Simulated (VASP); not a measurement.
## GeRu2C with LDA: from relaxation to properties

What structure does GeRu2C take at this level, and what are its properties? The steps: rough relaxation of the start cell, relaxing cell and atoms (LDA), density, ELF and potential (LDA), band structure (LDA), density of states (LDA), core-level energies (LDA), band structure (TB-mBJ), field gradients at the nuclei (LDA), volume scan with LDA and fit for LDA. The cell is invented: it takes the structure of COD entry 1539492, ZrC (space group 225 there), with some of its atoms replaced by other elements, volume scaled by an estimate. It may not be a known or stable phase.

Method: LDA; plane waves and PAW (Ru_pv, Ge_d, C), in the first sound run; inputs show where later runs differ, in VASP 6.6.1.

Report form: the programs' logs are mostly left out.

## 1. The starting structure

Before any relaxation, the start is as follows. It takes space group R-3m (No. 166, trigonal). Conventional cell: a = 3.274 Å, b = 3.274 Å, c = 16.038 Å, α = 90.00°, β = 90.00°, γ = 120.00°. Nearest to Ru lie 3 Ge at 2.31 Å and 3 C at 2.31 Å. Nearest to Ge lie 6 Ru at 2.31 Å. Nearest to C lie 6 Ru at 2.31 Å. It derives from ZrC. it takes the structure of COD entry 1539492, ZrC (space group 225 there), with some of its atoms replaced by other elements, volume scaled by an estimate. Farther neighbours are not listed.

Structure file:

```cif
data_structure
_symmetry_space_group_name_H-M 'P 1'
_symmetry_Int_Tables_number 1
_cell_length_a 5.6704
_cell_length_b 5.6704
_cell_length_c 5.6704
_cell_angle_alpha 33.557
_cell_angle_beta 33.557
_cell_angle_gamma 33.557
_cell_volume 49.62
loop_
_atom_site_label
_atom_site_type_symbol
_atom_site_fract_x
_atom_site_fract_y
_atom_site_fract_z
_atom_site_occupancy
Ru1 Ru 0.75000 0.75000 0.75000 1
Ru2 Ru 0.25000 0.25000 0.25000 1
Ge3 Ge 0.00000 0.00000 0.00000 1
C4 C 0.50000 0.50000 0.50000 1
```

## 2. Rough relaxation of the start cell

The start is only an estimate, so a cheap relaxation brings it near a minimum before any careful run. LDA, the lowest rung, knows the local density alone.

The input, INCAR:

```
SYSTEM = GeRu2C
PREC = Normal
ENCUT = 520
EDIFF = 1E-05
NELM = 60
ISMEAR = 0
SIGMA = 0.05
LREAL = .FALSE.
ALGO = Fast
GGA = CA
NBANDS = 29
LORBIT = 11
LWAVE = .FALSE.
LCHARG = .FALSE.
KPAR = 2
IBRION = 2
NSW = 40
ISIF = 3
EDIFFG = -0.04
```

The input, POSCAR:

```
GeRu2C
1.0
    1.6369070000      0.9450690000      5.3461170000
   -1.6369070000      0.9450690000      5.3461170000
    0.0000000000     -1.8901380000      5.3461170000
Ru Ge C
2 1 1
Direct
    0.7500000000      0.7500000000      0.7500000000
    0.2500000000      0.2500000000      0.2500000000
    0.0000000000      0.0000000000      0.0000000000
    0.5000000000      0.5000000000      0.5000000000
```

The input, KPOINTS:

```
Automatic mesh
0
Gamma
6 6 6
0 0 0
```

The projector-augmented-wave data sets are Ru_pv, Ge_d and C (LDA family, release 64).

On the command line:

```sh
mpirun -np 2 vasp_std
```

Run time: 5.3 min. Hardware: 2 MPI ranks of Intel Xeon Platinum 8259CL at 2.50GHz (Skylake/Cascade Lake), shared host; peak memory 0.38 GiB.

The k-mesh is coarse for a metal. This relaxation is a rough one on cheap settings, only to bring the start near its minimum. The run keeps the 12 symmetry operations of its start, so it cannot find a distortion of lower symmetry.

The steps of the relaxation (22 of 24):

```
step  energy less that of the first step (eV)  largest force (eV/Å)  pressure (GPa)  volume (Å³)
   1                                   0.0000                5.2850            3.07        49.62
   2                                  -1.9464                3.3463          -13.77        51.35
   3                                  -2.0835                3.9259           -3.48        53.68
   4                                  -2.6274                1.1569          -15.27        52.34
   5                                  -2.6581                0.1527          -14.00        52.64
   6                                  -0.5481               10.9514           74.67        43.92
   8                                  -3.2551                0.5474            1.17        49.06
   9                                  -3.3550                0.1213            2.84        48.22
  10                                  -3.4013                0.2167            8.18        46.40
  11                                  -3.2240                0.6530          -19.00        50.94
  12                                  -3.4433                0.1755           -1.79        47.77
  13                                  -3.4575                0.2539           -1.90        47.71
  14                                  -3.4578                0.1977           -1.98        47.72
  15                                  -3.4567                0.3535            4.25        46.61
  16                                  -3.4619                0.2847            0.86        47.18
  17                                  -3.4676                0.0142            0.72        46.96
  19                                  -3.4714                0.1362           -1.36        47.14
  20                                  -3.4714                0.1432           -1.61        47.15
  21                                  -3.4730                0.1368           -1.52        47.09
  22                                  -3.4733                0.1316           -1.29        47.02
  23                                  -3.4743                0.0579           -0.15        46.88
  24                                  -3.4744                0.0385            0.21        46.84
```

```csv
cell as run,before,after,change
a (Å),5.670,6.688,+17.9 %
b (Å),5.670,6.688,+17.9 %
c (Å),5.670,6.688,+17.9 %
α (°),33.56,24.96,-25.6 %
β (°),33.56,24.96,-25.6 %
γ (°),33.56,24.96,-25.6 %
volume (Å³/atom),12.41,11.71,-5.6 %
```

The atoms that moved most (Å, as changes of fractional coordinates times the final cell):

| atom | dx | dy | dz | length |
| --- | --- | --- | --- | --- |
| Ru1 | 0.000 | 0.000 | 0.378 | 0.378 |
| Ru2 | 0.000 | 0.000 | -0.378 | 0.378 |

The relaxed structure:

```xyz
4
Lattice="1.4449 0.8342 6.4763 -1.4449 0.8342 6.4763 0.0000 -1.6685 6.4763" Properties=species:S:1:pos:R:3 pbc="T T T"
Ru    0.0000    0.0000   14.9496
Ru    0.0000    0.0000    4.4794
Ge    0.0000    0.0000    0.0000
C     0.0000    0.0000    9.7145
```

This step gave:

* electrons: 46
* bands: 29
* irreducible k-points: 32
* symmetry operations: 12
* free energy (TOTEN): -36.03 eV
* energy at zero smearing: -36.03 eV
* Fermi energy: 11.79 eV
* pressure: 0.2113 GPa
* metallic: yes
* SCF cycles over all ionic steps: 220

It ends with a largest force of 0.039 eV/Å and a pressure of 0.21 GPa.

## 3. Relaxing cell and atoms (LDA)

Properties are meant for the cell that this level of theory prefers, so cell and atoms are relaxed first (ISIF = 3) until forces and stress are small; EDIFFG sets the threshold.

The input, INCAR:

```
SYSTEM = GeRu2C
PREC = Accurate
ENCUT = 520
EDIFF = 1E-06
NELM = 100
ISMEAR = 0
SIGMA = 0.05
LREAL = .FALSE.
ALGO = Normal
GGA = CA
NBANDS = 29
LORBIT = 11
LWAVE = .FALSE.
LCHARG = .FALSE.
KPAR = 2
IBRION = 2
NSW = 60
ISIF = 3
EDIFFG = -0.01
```

The input, POSCAR:

```
GeRu2C
1.0
    1.4449407806      0.8342371473      6.4763182059
   -1.4449407806      0.8342371473      6.4763182059
    0.0000000000     -1.6684742945      6.4763182059
Ru Ge C
2 1 1
Direct
    0.7694486592      0.7694486592      0.7694486592
    0.2305513408      0.2305513408      0.2305513408
    0.0000000000      0.0000000000      0.0000000000
    0.5000000000      0.5000000000      0.5000000000
```

The input, KPOINTS:

```
Automatic mesh
0
Gamma
8 8 8
0 0 0
```

On the command line:

```sh
mpirun -np 2 vasp_std
```

The job ended after 12 min (2 MPI ranks; peak memory 0.68 GiB).

The steps of the relaxation:

```csv
step,energy less that of the first step (eV),largest force (eV/Å),pressure (GPa),volume (Å³)
1,0.0000,0.1617,0.91,46.84
2,-0.0069,0.1086,-1.24,47.29
3,-0.0072,0.0998,-1.52,47.38
4,-0.0096,0.0752,0.80,47.12
5,-0.0098,0.0411,0.32,47.18
6,-0.0098,0.0373,0.17,47.18
7,-0.0100,0.0084,0.10,47.21
8,-0.0101,0.0224,-0.05,47.24
9,-0.0101,0.0187,-0.04,47.24
10,-0.0101,0.0044,0.02,47.23
```

```csv
"conventional cell, symmetrised",before,after,change
a (Å),2.890,2.920,+1.1 %
b (Å),2.890,2.920,+1.1 %
c (Å),19.429,19.182,-1.3 %
volume (Å³/atom),11.71,11.81,+0.8 %
```

The atoms that moved most (Å, as changes of fractional coordinates times the final cell):

```
atom     dx     dy      dz  length
 Ru2  0.000  0.000  -0.014   0.014
 Ru1  0.000  0.000   0.014   0.014
```

The relaxed structure:

```cif
data_structure
_symmetry_space_group_name_H-M 'P 1'
_symmetry_Int_Tables_number 1
_cell_length_a 6.6126
_cell_length_b 6.6126
_cell_length_c 6.6126
_cell_angle_alpha 25.514
_cell_angle_beta 25.514
_cell_angle_gamma 25.514
_cell_volume 47.23
loop_
_atom_site_label
_atom_site_type_symbol
_atom_site_fract_x
_atom_site_fract_y
_atom_site_fract_z
_atom_site_occupancy
Ru1 Ru 0.77019 0.77019 0.77019 1
Ru2 Ru 0.22981 0.22981 0.22981 1
Ge3 Ge 0.00000 0.00000 0.00000 1
C4 C 0.50000 0.50000 0.50000 1
```

This step gave:

```
irreducible k-points            : 65
free energy (TOTEN)             : -36.00 eV
energy at zero smearing         : -36.00 eV
Fermi energy                    : 11.69 eV
pressure                        : 0.01526 GPa
SCF cycles over all ionic steps : 69
```

It ends with a largest force of 0.004 eV/Å and a pressure of 0.02 GPa.

## 4. Density, ELF and potential (LDA)

The relaxed cell gets a fresh self-consistent run, on a basis set for its own volume, to fix the density and to check the remaining stress.

Edit INCAR of step 3 so:

```diff
@@ -13,7 +13,5 @@
 LWAVE = .FALSE.
-LCHARG = .FALSE.
-KPAR = 2
-IBRION = 2
-NSW = 60
-ISIF = 3
-EDIFFG = -0.01
+LCHARG = .TRUE.
+ISIF = 2
+LELF = .TRUE.
+LVHAR = .TRUE.
```

The input, POSCAR:

```
GeRu2C
1.0
    1.4601751065      0.8430326957      6.3939829417
   -1.4601751065      0.8430326957      6.3939829417
    0.0000000000     -1.6860653913      6.3939829417
Ru Ge C
2 1 1
Direct
    0.7701896776      0.7701896776      0.7701896776
    0.2298103224      0.2298103224      0.2298103224
    0.0000000000      0.0000000000      0.0000000000
    0.5000000000      0.5000000000      0.5000000000
```

KPOINTS is that of step 3.

On the command line:

```sh
mpirun -np 2 vasp_std
```

The job ended after 2.5 min (2 MPI ranks; peak memory 0.47 GiB).

This step gave:

```yaml
scf_cycles: 14
bands: 30
pressure: -0.02154 GPa
```

Valence electrons inside each PAW sphere by angular momentum. Sphere charges, by row:

| atom | s (e) | p (e) | d (e) | tot (e) |
| --- | --- | --- | --- | --- |
| Ru1 | 0.321 | 6.31 | 6.196 | 12.83 |
| Ru2 | 0.321 | 6.31 | 6.196 | 12.83 |
| Ge3 | 1.156 | 1.181 | 10.11 | 12.44 |
| C4 | 0.867 | 1.499 | 0 | 2.366 |

Valence density in the ac plane of the cell as run, not the conventional one, at fractional y = 0.000, with atoms of Ge within 0.2 Å of it. It is the smooth field of the valence electrons, not physical close to the nuclei.

Values in e/Å³, 10 rows by 16 columns, each cell a mean:
```
11 13  5  1  0  0  1  1  0  0  0  0  0  0  1  3
 1  4  6  4  1  0  1  1  2  1  1  0  0  0  0  0
 0  0  1  1  1  0  0  1  2  3  3  1  0  0  0  0
 0  1  0  0  0  0  0  0  0  1  3  3  2  1  0  0
 0  1  1  1  1  0  0  0  0  0  1  2  3  2  1  0
 0  0  1  2  3  2  1  0  0  0  0  0  1  1  1  1
 0  0  0  1  2  4  3  1  0  0  0  0  0  0  0  0
 0  0  0  0  0  1  2  3  1  0  0  1  2  2  1  0
 1  0  0  0  0  0  0  1  1  1  0  0  1  6  9  5
11  3  0  0  0  0  0  0  0  1  0  0  0  1  7 14
```
Columns run along a (6.6 Å), rows up along c (6.6 Å). Atoms in or near the plane, at fractional coordinates: Ge at (0.00, 0.00).

Electrostatic potential energy in the ac plane of the cell as run, not the conventional one, at fractional y = 0.000, with atoms of Ge within 0.2 Å of it. With pseudopotentials it is smooth inside the atoms' cores, unlike the true potential.

Ten even steps from '0' (-54 eV) to '9' (1 eV), each cell a mean:
```
002799878999999961
100379865799999996
720148974358999999
974236985224899999
998645898411489999
999977899730148999
877899999973014899
965689999997312599
984347999999742379
996313799999985458
999521269999998767
999841027999889988
999984113799756899
999998421489743479
999999853368962137
699999996457984002
169999999867997200
016999999998999710
```
Columns run along a (6.6 Å; values clipped at the 3rd and 97th percentile), rows up along c (6.6 Å). Atoms in or near the plane, at fractional coordinates: Ge at (0.00, 0.00).

ELF in the ac plane of the cell as run, not the conventional one, at fractional y = 0.000, with atoms of Ge within 0.2 Å of it. It is the smooth field of the valence electrons, not physical close to the nuclei.

Ten even steps from '_' (0.17) to '@' (0.51), each cell a mean:
```
::__++@@**....::..__________--##@@++
++____##@@==__--==::________..==%%@@
@@**..--%%%%--..++**--..______::==##
**@@%%++**%%**::--####==..______..--
..==%%%%######**--**%%##==..________
____--##%%##****++==####**==..______
..::..::**##++++++====%%####==..____
__--==::::++**==========##%%##--____
__::++**++--==++----======**##**::__
____--**####======--==++++----++==..
____..==####%%++==++==++****::..--::
______..==**##%%====**++**##**--__..
________..==**####--++######%%%%==..
::..______..==####++::**%%##**%%@@**
##==::______..==****::::##%%++--##@@
@@%%==::______..--++==..--%%%%..__++
==@@%%==..________::--::__==@@**____
--==@@##::____________..__..**@@++::
```
Columns run along a (6.6 Å), rows up along c (6.6 Å). Atoms in or near the plane, at fractional coordinates: Ge at (0.00, 0.00).

In this run the pressure is -0.02 GPa, small enough to go on.

## 5. Band structure (LDA)

The mesh alone shows little of the dispersion and can miss band extrema, so KPOINTS_OPT adds a path through the symmetry points after the self-consistent cycle.

The input, INCAR:

```
SYSTEM = GeRu2C
PREC = Accurate
ENCUT = 520
EDIFF = 1E-06
NELM = 100
ISMEAR = 0
SIGMA = 0.05
LREAL = .FALSE.
ALGO = Normal
GGA = CA
NBANDS = 37
LORBIT = 11
LWAVE = .FALSE.
LCHARG = .FALSE.
KPAR = 2
```

POSCAR is that of step 4.

KPOINTS is that of step 4.

The input, KPOINTS_OPT:

```
Line mode
16
Line-mode
Reciprocal
  0.00000000   0.00000000   0.00000000 GAMMA
  0.50000000   0.00000000   0.00000000 L

  0.50000000   0.00000000   0.00000000 L
  0.50000000   0.17825590  -0.17825590 B1

  0.82174410   0.50000000   0.17825590 B
  0.50000000   0.50000000   0.50000000 Z

  0.50000000   0.50000000   0.50000000 Z
  0.00000000   0.00000000   0.00000000 GAMMA

  0.00000000   0.00000000   0.00000000 GAMMA
  0.33912795   0.00000000  -0.33912795 X

  0.66087205   0.33912795   0.00000000 Q
  0.50000000   0.50000000   0.00000000 F

  0.50000000   0.50000000   0.00000000 F
  0.66087205   0.66087205   0.17825590 P1

  0.66087205   0.66087205   0.17825590 P1
  0.50000000   0.50000000   0.50000000 Z

  0.50000000   0.00000000   0.00000000 L
  0.82174410   0.33912795   0.33912795 P
```

On the command line:

```sh
mpirun -np 2 vasp_std
```

It took 6.7 min on 2 MPI ranks; peak memory 0.77 GiB; 13 min of CPU time.

Spin-orbit coupling is off here; it would split degenerate levels.

This step gave:

- SCF cycles: 13
- bands: 37
- pressure: 0.05181 GPa

The electronic bands at the labelled points (eV, zero at the Fermi level; # counts the bands kept):

```csv
point,#8,#9,#10,#11,#12,#13,#14,#15
Γ,-2.74,-1.74,-1.74,-0.88,-0.88,1.40,3.83,3.83
0.53 of the way,-1.97,-1.84,-1.22,-0.70,-0.67,2.21,2.62,4.24
L,-1.70,-0.92,0.07,0.25,0.40,1.24,1.85,3.47
0.47 of the way,-2.75,-1.09,-0.12,0.11,1.05,1.12,2.69,2.76
B1,-1.94,-1.68,-1.41,0.39,0.46,0.87,2.65,2.76
jump to B,-1.94,-1.68,-1.41,0.39,0.46,0.87,2.65,2.76
0.47 of the way,-2.06,-1.75,-1.29,-0.98,1.36,1.67,2.55,2.58
Z,-2.78,-1.82,-1.82,-0.94,-0.94,1.25,4.31,4.31
0.47 of the way,-2.76,-1.79,-1.79,-0.91,-0.91,1.31,4.08,4.08
Γ,-2.74,-1.74,-1.74,-0.88,-0.88,1.40,3.83,3.83
0.47 of the way,-3.18,-1.60,-1.08,-0.71,-0.25,2.60,2.83,3.73
X,-2.00,-1.58,-1.42,0.42,0.45,0.86,2.42,2.88
jump to Q,-2.00,-1.58,-1.42,0.42,0.45,0.86,2.42,2.88
0.47 of the way,-1.93,-1.60,-0.84,0.23,0.84,1.13,2.20,2.43
F,-1.31,-1.08,-0.38,-0.01,0.42,1.70,1.85,1.89
0.53 of the way,-1.22,-1.14,-0.39,0.00,0.41,1.65,1.90,1.99
P1,-1.25,-1.08,-0.36,0.00,0.38,1.58,1.97,2.22
0.53 of the way,-2.27,-1.93,-1.70,-0.71,-0.09,1.94,2.75,3.86
Z,-2.78,-1.82,-1.82,-0.94,-0.94,1.25,4.31,4.31
jump to L,-1.70,-0.92,0.07,0.25,0.40,1.24,1.85,3.47
0.53 of the way,-1.54,-0.90,-0.11,0.05,0.39,1.46,1.89,2.89
P,-1.25,-1.08,-0.36,0.00,0.38,1.58,1.97,2.22
```

Of the projections kept (Ru, Ge, C), the largest for each band there; the rest of the weight can lie on other orbitals:

```
point       #8       #9      #10      #11      #12      #13      #14      #15
    Γ  Ru 0.99  Ru 0.99  Ru 0.99  Ru 0.98  Ru 0.98  Ru 0.52   C 0.45   C 0.45
    L  Ru 0.90  Ru 0.86  Ru 0.98  Ru 0.71  Ru 1.00  Ru 0.92  Ru 0.74  Ru 0.63
   B1  Ru 0.86  Ru 0.87  Ru 0.84  Ru 0.85  Ru 0.75  Ru 0.85  Ru 0.73  Ru 0.83
    B  Ru 0.86  Ru 0.87  Ru 0.84  Ru 0.85  Ru 0.75  Ru 0.85  Ru 0.73  Ru 0.83
    Z  Ru 0.99  Ru 0.98  Ru 0.98  Ru 0.97  Ru 0.97  Ru 0.65  Ru 0.49  Ru 0.49
    Γ  Ru 0.99  Ru 0.99  Ru 0.99  Ru 0.98  Ru 0.98  Ru 0.52   C 0.45   C 0.45
```

There is no gap at this level.

## 6. Density of states (LDA)

Here the states are counted by energy and projected on the atoms. The mesh is finer than in the run before.

Edit INCAR of step 5 so:

```diff
@@ -5,3 +5,3 @@
 NELM = 100
-ISMEAR = 0
+ISMEAR = -5
 SIGMA = 0.05
@@ -15 +15,2 @@
 KPAR = 2
+NEDOS = 2001
```

POSCAR is that of step 5.

The input, KPOINTS:

```
Automatic mesh
0
Gamma
11 11 11
0 0 0
```

On the command line:

```sh
mpirun -np 2 vasp_std
```

Elapsed: 6 min, on 2 MPI ranks; peak memory 0.88 GiB.

On this mesh force components of up to 0.13 eV/Å appear, so the relaxed positions are not converged with the sampling. With tetrahedra the forces and stress of a metal are not exact derivatives of the energy.

Numbers from this step:

```
irreducible k-points   : 146
free energy (TOTEN)    : -35.99 eV
Fermi energy           : 11.68 eV
pressure               : 0.1965 GPa
DOS at the Fermi level : 3.062 states/eV/cell
```

The density of states has structure finer than the step of the table below, so its rows give means over 1 eV, whole bins alone (the curve runs from -12.0 to 8.00 eV). Peaks (eV: height): total -6.2: 9.88, -3.3: 5.78, -1.7: 5.90, -0.8: 7.44; Ru d -6.2: 4.36, -3.3: 3.01, -1.7: 4.25, -0.8: 6.38; Ge p -4.9: 0.418, -4.5: 0.564, -3.3: 0.813, 5.8: 0.434; C p -7.1: 0.616, -6.2: 1.95, -5.8: 0.956, -5.2: 0.950; Ge s -8.4: 0.620, -5.8: 0.0848, 1.5: 0.184.

States under -12.0 eV and over 8.0 eV are left out. The density of states by energy, zero at the Fermi level; means over each step; values in states/eV/cell:

```
energy (eV)  total    Ru d    Ge p      C p     Ge s      C s
        -11  0.465  0.0295  0.0156  0.00140    0.211   0.0171
        -10  0.427  0.0390  0.0217  0.00362    0.191  0.00301
         -9  0.556  0.0731  0.0219  0.00860    0.250  0.00270
         -8  0.658   0.154  0.0173   0.0605    0.155  0.00234
         -7   1.71   0.560  0.0374    0.296   0.0417  0.00751
         -6   3.09    1.38  0.0868    0.603   0.0328  0.00473
         -5   3.03    1.49   0.280    0.259   0.0303  0.00388
         -4   2.19    1.19   0.238   0.0519   0.0116  0.00522
         -3   1.93    1.21   0.192   0.0360  0.00485  0.00759
         -2   3.31    2.54   0.135   0.0493   0.0185  0.00129
         -1   3.08    2.41  0.0839   0.0748   0.0482  0.00364
          0   2.52    1.90   0.104    0.103   0.0270  0.00891
          1   1.91    1.19   0.177    0.106   0.0488  0.00474
          2   2.10    1.04   0.164    0.240    0.103   0.0264
          3   2.11   0.963   0.188    0.286   0.0490   0.0447
          4   1.61   0.645   0.145    0.313   0.0313   0.0358
          5   1.12   0.425   0.171    0.112   0.0367   0.0450
          6   1.60   0.511   0.318    0.125   0.0237   0.0488
          7   1.13   0.210   0.223   0.0577   0.0161   0.0285
```

Force by atom:

| atom | x (eV/Å) | y (eV/Å) | z (eV/Å) | size |
| --- | --- | --- | --- | --- |
| Ru1 | 0.000 | 0.000 | 0.126 | 0.126 |
| Ru2 | 0.000 | 0.000 | -0.126 | 0.126 |
| Ge3 | 0.000 | 0.000 | 0.000 | 0.000 |
| C4 | 0.000 | 0.000 | 0.000 | 0.000 |

The finer mesh and the other smearing move the Fermi level by -0.00 eV from the 8×8×8 run, a small shift, which tests the Fermi level alone. Of the states within 0.3 eV of the Fermi level, the largest shares in the PAW spheres are Ru d 76 %. The rest lies in smaller channels or between the spheres.

(Part 1 of 2 ends here.)

[Lines on the potential files, build, host, timing and source positions are cut from VASP's logs without a mark.]

[Logs are printed without paths, hosts, clocks, repeated set-up lines and the standing remarks that a program may print on its own settings, such as how far it seeks lower states.]

[Hosts, paths, dates, database ids (printed as entryN), source tags and the programs' standing remarks are cut or masked in the printed files.]

[A measured line is paired with the nearest computed mode of its activity, which favours agreement.]

[In band tables of VASP the shares of atoms and orbitals are scaled to a sum of 1 inside the atoms' spheres.]
